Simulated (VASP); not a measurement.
# In2Au3 (P-3m1) in VASP: notebook

Aim: see how the results for In2Au3 move with the level of theory and the settings. Levels: LDA, PBEsol. Tasks: single point.

All numbers are computed with VASP 6.6.1; they aren't measurements. Logs are shortened: lines on timing, memory, paths and dates and some standing lists are left out, and cuts for length are marked.

## Step 1: The cell of the first run

Symmetry: P-3m1, No. 164, trigonal system. Conventional cell: a = 4.620 Å, b = 4.620 Å, c = 5.746 Å, α = 90.00°, β = 90.00°, γ = 120.00°. In (site symmetry 3m) has 8 Au at 2.77 to 3.25 Å and 3 In at 3.36 Å within 3.6 Å. Au (site symmetry 3m) has 5 In at 2.77 to 2.96 Å and 6 Au at 2.89 to 3.47 Å within 3.6 Å. Au (site symmetry -3m) has 6 Au at 2.89 Å and 6 In at 3.25 Å within 3.8 Å.

## Step 2: Single point, LDA

INCAR

```
  PREC = Accurate
  ENCUT = 520
  EDIFF = 1E-7
  ISMEAR = 1
  SIGMA = 0.1
  LREAL = F
  LASPH = T
  NELM = 80
  ALGO = Normal
  ISIF = 2
  LWAVE = F
  LCHARG = T
  LELF = T
  LVHAR = T
  NBANDS = 38
```

KPOINTS

```
Automatic mesh
0
Gamma
  5 5 4
```

POSCAR

```
In2Au3
1.0
    4.6202050000      0.0000000000      0.0000000000
   -2.3101030000      4.0012150000      0.0000000000
    0.0000000000      0.0000000000      5.7461980000
In Au
2 3
Direct
    0.6666666667      0.3333333333      0.3216700000
    0.3333333333      0.6666666667      0.6783300000
    0.6666666667      0.3333333333      0.8065450000
    0.3333333333      0.6666666667      0.1934550000
    0.0000000000      0.0000000000      0.0000000000
```

Potentials or basis: VASP PAW LDA potentials, release 64 (In_d, Au).

Launch:

```console
$ cat potpaw_LDA.64/In_d/POTCAR potpaw_LDA.64/Au/POTCAR > POTCAR
$ mpirun -np 1 vasp_std > vasp.out
```

OUTCAR:

```text
PREC = Accurate
   ENCUT = 520
   EDIFF = 1E-7
   ISMEAR = 1
   LREAL = F
   LASPH = T
   NELM = 80
   ISIF = 2

 ion  position               nearest neighbor table
   1  0.667  0.333  0.322-   4 2.77   4 2.77   4 2.77   3 2.79   3 2.96   5 3.25   5 3.25   5 3.25
                             2 3.36   2 3.36   2 3.36
   2  0.333  0.667  0.678-   3 2.77   3 2.77   3 2.77   4 2.79   4 2.96   5 3.25   5 3.25   5 3.25
                             1 3.36   1 3.36   1 3.36
   3  0.667  0.333  0.807-   2 2.77   2 2.77   2 2.77   1 2.79   5 2.89   5 2.89   5 2.89   1 2.96
                             4 3.47   4 3.47   4 3.47
   4  0.333  0.667  0.193-   1 2.77   1 2.77   1 2.77   2 2.79   5 2.89   5 2.89   5 2.89   2 2.96
                             3 3.47   3 3.47   3 3.47
   5  0.000  0.000  0.000-   3 2.89   4 2.89   3 2.89   4 2.89   3 2.89   4 2.89   2 3.25   1 3.25
                             1 3.25   2 3.25   1 3.25   2 3.25

  LATTYP: Found a hexagonal cell.
 ALAT       =     4.6202050000
 C/A-ratio  =     1.2437106146

  Lattice vectors:

 A1 = (   4.6202050000,   0.0000000000,   0.0000000000)
 A2 = (  -2.3101030000,   4.0012150000,   0.0000000000)
 A3 = (   0.0000000000,   0.0000000000,   5.7461980000)

Analysis of symmetry for initial positions (statically):
=====================================================================
 Subroutine PRICEL returns:
 Original cell was already a primitive cell.

 Routine SETGRP: Setting up the symmetry group for a
 hexagonal supercell.

 Subroutine GETGRP returns: Found 12 space group operations
 (whereof 12 operations were pure point group operations)
 out of a pool of 24 trial point group operations.

The static configuration has the point symmetry D_3d.

Analysis of symmetry for dynamics (positions and initial velocities):
=====================================================================
 Subroutine PRICEL returns:
 Original cell was already a primitive cell.

 Routine SETGRP: Setting up the symmetry group for a
 hexagonal supercell.

 Subroutine GETGRP returns: Found 12 space group operations
 (whereof 12 operations were pure point group operations)
 out of a pool of 24 trial point group operations.

The dynamic configuration has the point symmetry D_3d.

 Subroutine INISYM returns: Found 12 space group operations
 (whereof 12 operations are pure point group operations),
 and found     1 'primitive' translations

----------------------------------------------------------------------------------------

                                     Primitive cell

  volume of cell :     106.2267

  direct lattice vectors                    reciprocal lattice vectors
     4.620205000  0.000000000  0.000000000     0.216440612  0.124962070  0.000000000
    -2.310103000  4.001215000  0.000000000     0.000000000  0.249924086  0.000000000
     0.000000000  0.000000000  5.746198000     0.000000000  0.000000000  0.174028114

  length of vectors
     4.620205000  4.620205336  5.746198000     0.249924104  0.249924086  0.174028114

  position of ions in fractional coordinates (direct lattice)
     0.666666667  0.333333333  0.321670000
     0.333333333  0.666666667  0.678330000
     0.666666667  0.333333333  0.806545000
     0.333333333  0.666666667  0.193455000
     0.000000000  0.000000000  0.000000000

  ion indices of the primitive-cell ions
   primitive index   ion index
                 1           1
                 2           2
                 3           3
                 4           4
                 5           5

----------------------------------------------------------------------------------------

 KPOINTS: Automatic mesh

Automatic generation of k-mesh.
 Grid dimensions read from file:
 generate k-points for:    5    5    4

 Generating k-lattice:

  Cartesian coordinates                     Fractional coordinates (reciprocal lattice)
     0.043288122  0.024992414  0.000000000     0.200000000  0.000000000  0.000000000
     0.000000000  0.049984817  0.000000000     0.000000000  0.200000000  0.000000000
     0.000000000  0.000000000  0.043507028     0.000000000  0.000000000  0.250000000

  Length of vectors
     0.049984821  0.049984817  0.043507028

  Shift w.r.t. Gamma in fractional coordinates (k-lattice)
     0.000000000  0.000000000  0.000000000

 Subroutine IBZKPT returns following result:
 ===========================================

 Found     17 irreducible k-points:

 Following reciprocal coordinates:
            Coordinates               Weight
  0.000000  0.000000  0.000000      1.000000
  0.200000  0.000000  0.000000      6.000000
  0.400000 -0.000000  0.000000      6.000000
  0.200000  0.200000  0.000000      6.000000
  0.400000  0.200000  0.000000      6.000000
  0.000000  0.000000  0.250000      2.000000
[... 9 lines left out ...]
  0.200000  0.200000  0.500000      6.000000
  0.400000  0.200000  0.500000      6.000000
   k-points           NKPTS =     17   k-points in BZ     NKDIM =     17   number of bands    NBANDS=     38
   number of dos      NEDOS =    301   number of ions     NIONS =      5
   total plane-waves  NPLWV =  62208
   dimension x,y,z NGX =    36 NGY =   36 NGZ =   48
   dimension x,y,z NGXF=    72 NGYF=   72 NGZF=   96
   ions per type =               2   3
   NGX,Y,Z   is equivalent  to a cutoff of  12.95, 12.95, 13.89 a.u.
   NGXF,Y,Z  is equivalent  to a cutoff of  25.91, 25.91, 27.77 a.u.
 SYSTEM =  unknown system
   PREC   = accura    normal or accurate (medium, high low for compatibility)
   ISTART =      0    job   : 0-new  1-cont  2-samecut
   ICHARG =      2    charge: 1-file 2-atom 10-const
   ISPIN  =      1    spin polarized calculation?
   LNONCOLLINEAR =      F non collinear calculations
   LSORBIT =      F    spin-orbit coupling
   LASPH  =      T    aspherical Exc in radial PAW
   ENCUT  =  520.0 eV  38.22 Ry    6.18 a.u.   8.59  8.59 10.68*2*pi/ulx,y,z
   NELM   =     80;   NELMIN=  2; NELMDL= -5     # of ELM steps
   EDIFF  = 0.1E-06   stopping-criterion for ELM
   LREAL  =      F    real-space projection
   EDIFFG = 0.1E-05   stopping-criterion for IOM
   NSW    =      0    number of steps for IOM
   IBRION =     -1    ionic relax: 0-MD 1-quasi-New 2-CG
   NFREE  =      0    steps in history (QN), initial steepest desc. (CG)
   ISIF   =      2    stress and relaxation
   ISYM   =      2    0-nonsym 1-usesym 2-fastsym
   POTIM  = 0.5000    time-step for ionic-motion
   TEBEG  =    0.0;   TEEND  =   0.0 temperature during run
   PSTRESS=    0.0 pullay stress
   NELECT =      59.0000    total number of electrons
   NUPDOWN=      -1.0000    fix difference up-down
   EMIN   =  10.00;   EMAX   =-10.00  energy-range for DOS
   EFERMI =   0.00;   METHOD = LEGACY
   ISMEAR =     1;   SIGMA  =   0.10  broadening in eV -4-tet -1-fermi 0-gaus
   EFERMI_NEDOS =   21; number of points for ismear=-14 and -15
   IALGO  =     38    algorithm
   IMIX   =      4    mixing-type and parameters
     AMIX     =   0.40;   BMIX     =  1.00
     AMIX_MAG =   1.60;   BMIX_MAG =  1.00
  volume/ion in A,a.u.               =      21.25       143.37
  Fermi-wavevector in a.u.,A,eV,Ry     =   1.345698  2.543000 24.638831  1.810903
  Thomas-Fermi vector in A             =   2.473590
   LORBIT       =      0    0 simple, 1 ext, 2 COOP (PROOUT), +10 PAW based schemes
   GGA     = CA    functional components
   LHFCALC =     F    Hartree Fock is set to
   AEXX    =    0.0000 exact exchange contribution
   IVDW    =     0    specifies the selected vdW correction
   LEPSILON=     F    determine dielectric tensor
   LRPA    =     F    only Hartree local field effects (RPA)
 non-spin polarized calculation
 Methfessel and Paxton  Order N= 1 SIGMA  =   0.10
  energy-cutoff  :      520.00
  volume of cell :      106.23
 maximum number of plane-waves:      2890
 NGX is ok and might be reduce to    36
   NGX = 17   NGY = 17   NGZ = 21

 number of electron      59.0000004 magnetization

 Free energy of the ion-electron system (eV)
  ---------------------------------------------------
  ext. energy  EPLUGINS =         0.00000000
  ---------------------------------------------------
  free energy    TOTEN  =       -20.59989160 eV

  energy without entropy =      -20.60162606  energy(sigma->0) =      -20.60046975

 E-fermi :   7.9739     XC(G=0): -11.5074

 val. band max:        7.8451366026   @ k =   0.2000   0.2000   0.2500
 cond. band min:       8.0251157139   @ k =   0.4000   0.2000   0.0000
 fundamental gap:      0.1799791113
 Fermi energy:         7.9739261229

 k-point     1 :       0.0000    0.0000    0.0000
  band No.  band energies     occupation
      1      -6.7573      2.00000
      2      -6.7288      2.00000
      3      -6.7288      2.00000
      4      -6.6749      2.00000
      5      -6.6749      2.00000
      6      -6.6183      2.00000
[... 30 lines left out ...]
     37      12.7813      0.00000
     38      14.2779      0.00000

 k-point     2 :       0.2000    0.0000    0.0000
  band No.  band energies     occupation
      1      -6.7508      2.00000
      2      -6.7230      2.00000
      3      -6.7088      2.00000
      4      -6.6859      2.00000
      5      -6.6635      2.00000
      6      -6.6193      2.00000
[... 30 lines left out ...]
     37      14.0183      0.00000
     38      14.1264      0.00000

 k-point     3 :       0.4000   -0.0000    0.0000
  band No.  band energies     occupation
      1      -6.7499      2.00000
      2      -6.7123      2.00000
      3      -6.6880      2.00000
      4      -6.6605      2.00000
      5      -6.6368      2.00000
      6      -6.6364      2.00000
[... 30 lines left out ...]
     37      14.9518      0.00000
     38      16.0835      0.00000

 k-point     4 :       0.2000    0.2000    0.0000
  band No.  band energies     occupation
      1      -6.7394      2.00000
      2      -6.7207      2.00000
      3      -6.7013      2.00000
      4      -6.6711      2.00000
      5      -6.6368      2.00000
      6      -6.6340      2.00000
[... 30 lines left out ...]
     37      15.5490      0.00000
     38      15.8482      0.00000
[... 416 lines left out ...]
      4      -6.6369      2.00000
      5      -6.6347      2.00000
      6      -6.6155      2.00000
[... 30 lines left out ...]
     37      15.2795      0.00000
     38      16.7309      0.00000

 k-point    16 :       0.2000    0.2000    0.5000
  band No.  band energies     occupation
      1      -6.7010      2.00000
      2      -6.6936      2.00000
      3      -6.6837      2.00000
      4      -6.6659      2.00000
      5      -6.6358      2.00000
      6      -6.6033      2.00000
[... 30 lines left out ...]
     37      14.0839      0.00000
     38      15.9474      0.00000

 k-point    17 :       0.4000    0.2000    0.5000
  band No.  band energies     occupation
      1      -6.6990      2.00000
      2      -6.6885      2.00000
      3      -6.6495      2.00000
      4      -6.6457      2.00000
      5      -6.6251      2.00000
      6      -6.6173      2.00000
[... 30 lines left out ...]
     37      14.7133      0.00000
     38      16.3079      0.00000

------------------------ aborting loop because EDIFF is reached ----------------------------------------

  FORCE on cell =-STRESS in cart. coord.  units (eV):
  Direction    XX          YY          ZZ          XY          YZ          ZX
  --------------------------------------------------------------------------------------
  -------------------------------------------------------------------------------------
  Total       -2.7921598     -2.7921599     -4.3821203      0.0000003     -0.0000000      0.0000000
  in kB      -42.1130921    -42.1130942    -66.0938660      0.0000053     -0.0000000      0.0000000
  external PRESSURE =     -50.1066841 kB  Pullay stress =       0.0000000 kB

 VOLUME and BASIS-vectors are now :
 -----------------------------------------------------------------------------
  energy-cutoff  :      520.00
  volume of cell :      106.23
      direct lattice vectors                 reciprocal lattice vectors
     4.620205000  0.000000000  0.000000000     0.216440612  0.124962070  0.000000000
    -2.310103000  4.001215000  0.000000000     0.000000000  0.249924086  0.000000000
     0.000000000  0.000000000  5.746198000     0.000000000  0.000000000  0.174028114

 POSITION                                       TOTAL-FORCE (eV/Angst)
 -----------------------------------------------------------------------------------
      2.31010      1.33374      1.84838         0.000000     -0.000000     -0.072326
     -0.00000      2.66748      3.89782        -0.000000      0.000000      0.072326
      2.31010      1.33374      4.63457        -0.000000      0.000000      0.125648
     -0.00000      2.66748      1.11163         0.000000     -0.000000     -0.125648
      0.00000      0.00000      0.00000         0.000000      0.000000      0.000000
 -----------------------------------------------------------------------------------
    total drift:                                0.000000      0.000000      0.000000

  FREE ENERGIE OF THE ION-ELECTRON SYSTEM (eV)
  ---------------------------------------------------
  free  energy   TOTEN  =       -20.5998916019 eV

  energy  without entropy=      -20.6016260583  energy(sigma->0) =      -20.60046975
```

Run time: 2.8 min. Hardware: 1 thread of AMD EPYC 7R13, shared host; peak memory 0.2 GiB.

Results:

```yaml
Free_energy: -20.5999 eV
Pressure: -5.0 GPa
Largest_force: 0.126 eV/Å
Band_gap_on_the_k_mesh: zero (an odd number of electrons rules out a gap without spin polarisation)
```

Forces in eV/Å, atoms in the order of the input:
```
In   0.000  0.000 -0.072
In   0.000  0.000  0.072
Au   0.000  0.000  0.126
Au   0.000  0.000 -0.126
Au   0.000  0.000  0.000
```

Caveat: the cell stands under tension; spin-orbit coupling is left out, which moves the levels of the heavy elements.

[end of part 1 of 2]
